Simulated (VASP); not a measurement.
# TiSb (P6_3/mmc) in VASP: single point with PBE

Aim: the single point of TiSb with PBE.

Everything below comes from runs of VASP 6.6.1. Logs are shortened: lines on timing, memory, paths and dates and some standing lists are left out, and cuts for length are marked.

### 1 The structure

The structure is hexagonal, space group P6_3/mmc (No. 194). The conventional cell has a = 4.103 Å, b = 4.103 Å, c = 6.284 Å, α = 90.00°, β = 90.00°, γ = 120.00°. Around Ti (site symmetry -3m) lie 6 Sb at 2.84 Å and 2 Ti at 3.14 Å. Sb (site symmetry -6m2) has 6 Ti at 2.84 Å as nearest neighbours.

### 2 Single point, PBE

INCAR reads:

```
SYSTEM = TiSb
ALGO     = Fast           ! electronic algorithm
EDIFF    = 1E-6           ! SCF threshold, eV
ENCUT    = 520            ! plane-wave cutoff, eV
GGA      = PE             ! functional
ISIF     = 2              ! what is computed and relaxed
ISMEAR   = -1             ! smearing method
LASPH    = .TRUE.         ! aspherical terms in the spheres
LCHARG   = .FALSE.        ! write CHGCAR
LREAL    = .FALSE.        ! projectors in reciprocal space
LWAVE    = .FALSE.        ! write WAVECAR
NBANDS   = 25             ! bands
NELM     = 100            ! most SCF steps
PREC     = Accurate       ! precision mode
SIGMA    = 0.03           ! smearing width, eV
```

KPOINTS reads:

```
k-points
0
G
  12 12 7
  0 0 0
```

POSCAR reads:

```
TiSb
1.0
    4.1032991169      0.0000000000      0.0000000000
   -2.0516495585      3.5535612746      0.0000000000
    0.0000000000      0.0000000000      6.2836000000
Ti Sb
2 2
Direct
    0.0000000000      0.0000000000      0.0000000000
    0.0000000000      0.0000000000      0.5000000000
    0.3333333333      0.6666666667      0.2500000000
    0.6666666667      0.3333333333      0.7500000000
```

Potentials or basis: VASP PAW PBE potentials, release 64 (Ti_sv, Sb).

Command:

```bash
$ cat potpaw_PBE.64/Ti_sv/POTCAR potpaw_PBE.64/Sb/POTCAR > POTCAR
$ mpirun -np 1 vasp_std > vasp.out
```

OUTCAR:

```text
SYSTEM = TiSb
   EDIFF = 1E-6
   ENCUT = 520
   GGA = PE
   ISIF = 2
   ISMEAR = -1
   LASPH = .TRUE.
   LREAL = .FALSE.
   NELM = 100
   PREC = Accurate

 ion  position               nearest neighbor table
   1  0.000  0.000  0.000-   3 2.84   4 2.84   4 2.84   3 2.84   4 2.84   3 2.84
   2  0.000  0.000  0.500-   3 2.84   4 2.84   4 2.84   3 2.84   4 2.84   3 2.84
   3  0.333  0.667  0.250-   1 2.84   2 2.84   1 2.84   2 2.84   1 2.84   2 2.84
   4  0.667  0.333  0.750-   1 2.84   2 2.84   1 2.84   2 2.84   1 2.84   2 2.84

  LATTYP: Found a hexagonal cell.
 ALAT       =     4.1032991169
 C/A-ratio  =     1.5313531432

  Lattice vectors:

 A1 = (   4.1032991169,   0.0000000000,   0.0000000000)
 A2 = (  -2.0516495585,   3.5535612746,   0.0000000000)
 A3 = (   0.0000000000,   0.0000000000,   6.2836000000)

Analysis of symmetry for initial positions (statically):
=====================================================================
 Subroutine PRICEL returns:
 Original cell was already a primitive cell.

 Routine SETGRP: Setting up the symmetry group for a
 hexagonal supercell.

 Subroutine GETGRP returns: Found 24 space group operations
 (whereof 12 operations were pure point group operations)
 out of a pool of 24 trial point group operations.

The static configuration has the point symmetry D_3d.
 The point group associated with its full space group is D_6h.

Analysis of symmetry for dynamics (positions and initial velocities):
=====================================================================
 Subroutine PRICEL returns:
 Original cell was already a primitive cell.

 Routine SETGRP: Setting up the symmetry group for a
 hexagonal supercell.

 Subroutine GETGRP returns: Found 24 space group operations
 (whereof 12 operations were pure point group operations)
 out of a pool of 24 trial point group operations.

The dynamic configuration has the point symmetry D_3d.
 The point group associated with its full space group is D_6h.

 Subroutine INISYM returns: Found 24 space group operations
 (whereof 12 operations are pure point group operations),
 and found     1 'primitive' translations

----------------------------------------------------------------------------------------

                                     Primitive cell

  volume of cell :      91.6232

  direct lattice vectors                    reciprocal lattice vectors
     4.103299117  0.000000000  0.000000000     0.243706338  0.140703920  0.000000000
    -2.051649558  3.553561275  0.000000000     0.000000000  0.281407839  0.000000000
     0.000000000  0.000000000  6.283600000     0.000000000  0.000000000  0.159144439

[... 92 lines left out ...]
   NFREE  =      0    steps in history (QN), initial steepest desc. (CG)
   ISIF   =      2    stress and relaxation
   ISYM   =      2    0-nonsym 1-usesym 2-fastsym
   POTIM  = 0.5000    time-step for ionic-motion
   TEBEG  =    0.0;   TEEND  =   0.0 temperature during run
   PSTRESS=    0.0 pullay stress
   NELECT =      34.0000    total number of electrons
   NUPDOWN=      -1.0000    fix difference up-down
   EMIN   =  10.00;   EMAX   =-10.00  energy-range for DOS
   EFERMI =   0.00;   METHOD = LEGACY
   ISMEAR =    -1;   SIGMA  =   0.03  broadening in eV -4-tet -1-fermi 0-gaus
   EFERMI_NEDOS =   21; number of points for ismear=-14 and -15
   IALGO  =     68    algorithm
   IMIX   =      4    mixing-type and parameters
     AMIX     =   0.40;   BMIX     =  1.00
     AMIX_MAG =   1.60;   BMIX_MAG =  1.00
  volume/ion in A,a.u.               =      22.91       154.58
  Fermi-wavevector in a.u.,A,eV,Ry     =   1.176430  2.223130 18.830283  1.383987
  Thomas-Fermi vector in A             =   2.312794
   LORBIT       =      0    0 simple, 1 ext, 2 COOP (PROOUT), +10 PAW based schemes
   GGA     = PE    functional components
   LHFCALC =     F    Hartree Fock is set to
   AEXX    =    0.0000 exact exchange contribution
   IVDW    =     0    specifies the selected vdW correction
   LEPSILON=     F    determine dielectric tensor
   LRPA    =     F    only Hartree local field effects (RPA)
 non-spin polarized calculation
 RMM-DIIS sequential band-by-band and
  energy-cutoff  :      520.00
  volume of cell :       91.62
 maximum number of plane-waves:      2495
 NGX is ok and might be reduce to    32
   NGX = 15   NGY = 15   NGZ = 23

 number of electron      33.9999987 magnetization

 Free energy of the ion-electron system (eV)
  ---------------------------------------------------
  ext. energy  EPLUGINS =         0.00000000
  ---------------------------------------------------
  free energy    TOTEN  =       -25.78627128 eV

  energy without entropy =      -25.77462216  energy(sigma->0) =      -25.78044672

 E-fermi :   8.0338     XC(G=0): -10.4537

 val. band max:        8.0322777021   @ k =   0.3333  -0.0000   0.4286
 cond. band min:       8.0372056789   @ k =   0.0833  -0.0000   0.0000
 fundamental gap:      0.0049279768
 Fermi energy:         8.0337845580

 k-point     1 :       0.0000    0.0000    0.0000
  band No.  band energies     occupation
      1     -49.4373      2.00000
      2     -49.4214      2.00000
      3     -25.7798      2.00000
      4     -25.7798      2.00000
      5     -25.7613      2.00000
      6     -25.7613      2.00000
[... 661 lines left out ...]
     24      10.3548      0.00000
     25      12.0915      0.00000

 [... further k-points ...]

------------------------ aborting loop because EDIFF is reached ----------------------------------------

  FORCE on cell =-STRESS in cart. coord.  units (eV):
  Direction    XX          YY          ZZ          XY          YZ          ZX
  --------------------------------------------------------------------------------------
  -------------------------------------------------------------------------------------
  Total       -1.4186029     -1.4186029     -1.6246447      0.0000000     -0.0000000      0.0000000
  in kB      -24.8065230    -24.8065230    -28.4094917      0.0000000     -0.0000000      0.0000000
  external PRESSURE =     -26.0075126 kB  Pullay stress =       0.0000000 kB

 VOLUME and BASIS-vectors are now :
 -----------------------------------------------------------------------------
  energy-cutoff  :      520.00
  volume of cell :       91.62
      direct lattice vectors                 reciprocal lattice vectors
     4.103299117  0.000000000  0.000000000     0.243706338  0.140703920  0.000000000
    -2.051649558  3.553561275  0.000000000     0.000000000  0.281407839  0.000000000
     0.000000000  0.000000000  6.283600000     0.000000000  0.000000000  0.159144439

 POSITION                                       TOTAL-FORCE (eV/Angst)
 -----------------------------------------------------------------------------------
      0.00000      0.00000      0.00000        -0.000000      0.000000      0.000000
      0.00000      0.00000      3.14180        -0.000000      0.000000      0.000000
     -0.00000      2.36904      1.57090         0.000000      0.000000      0.000000
      2.05165      1.18452      4.71270        -0.000000      0.000000     -0.000000
 -----------------------------------------------------------------------------------
    total drift:                                0.000000     -0.000000      0.000000

  FREE ENERGIE OF THE ION-ELECTRON SYSTEM (eV)
  ---------------------------------------------------
  free  energy   TOTEN  =       -25.7862712832 eV

  energy  without entropy=      -25.7746221598  energy(sigma->0) =      -25.78044672
```

stdout:

```text
POSCAR found type information on POSCAR TiSb
 POSCAR found :  2 types and       4 ions
 scaLAPACK will be used
 LDA part: xc-table for (Slater+PW92), standard interpolation
 POSCAR, INCAR and KPOINTS ok, starting setup
 FFT: planning ... GRIDC
 FFT: planning ... GRID_SOFT
 FFT: planning ... GRID
 WAVECAR not read
 entering main loop
WARNING in EDDRMM: call to ZHEGV failed, returncode =   8  4     23
WARNING in EDDRMM: call to ZHEGV failed, returncode =   8  4     18
WARNING in EDDRMM: call to ZHEGV failed, returncode =   6  3      5
```

It took 8.8 min on 1 thread of Intel Xeon Platinum 8559C (Emerald Rapids), shared host; peak memory 0.31 GiB.

What came out:

```
Free energy            : -25.7863 eV
Pressure               : -2.6 GPa
Band gap on the k mesh : none (metal or under the smearing width)
```

Stress tensor (GPa, compression positive):
```
-2.48  0.00  0.00
 0.00 -2.48  0.00
 0.00  0.00 -2.84
```
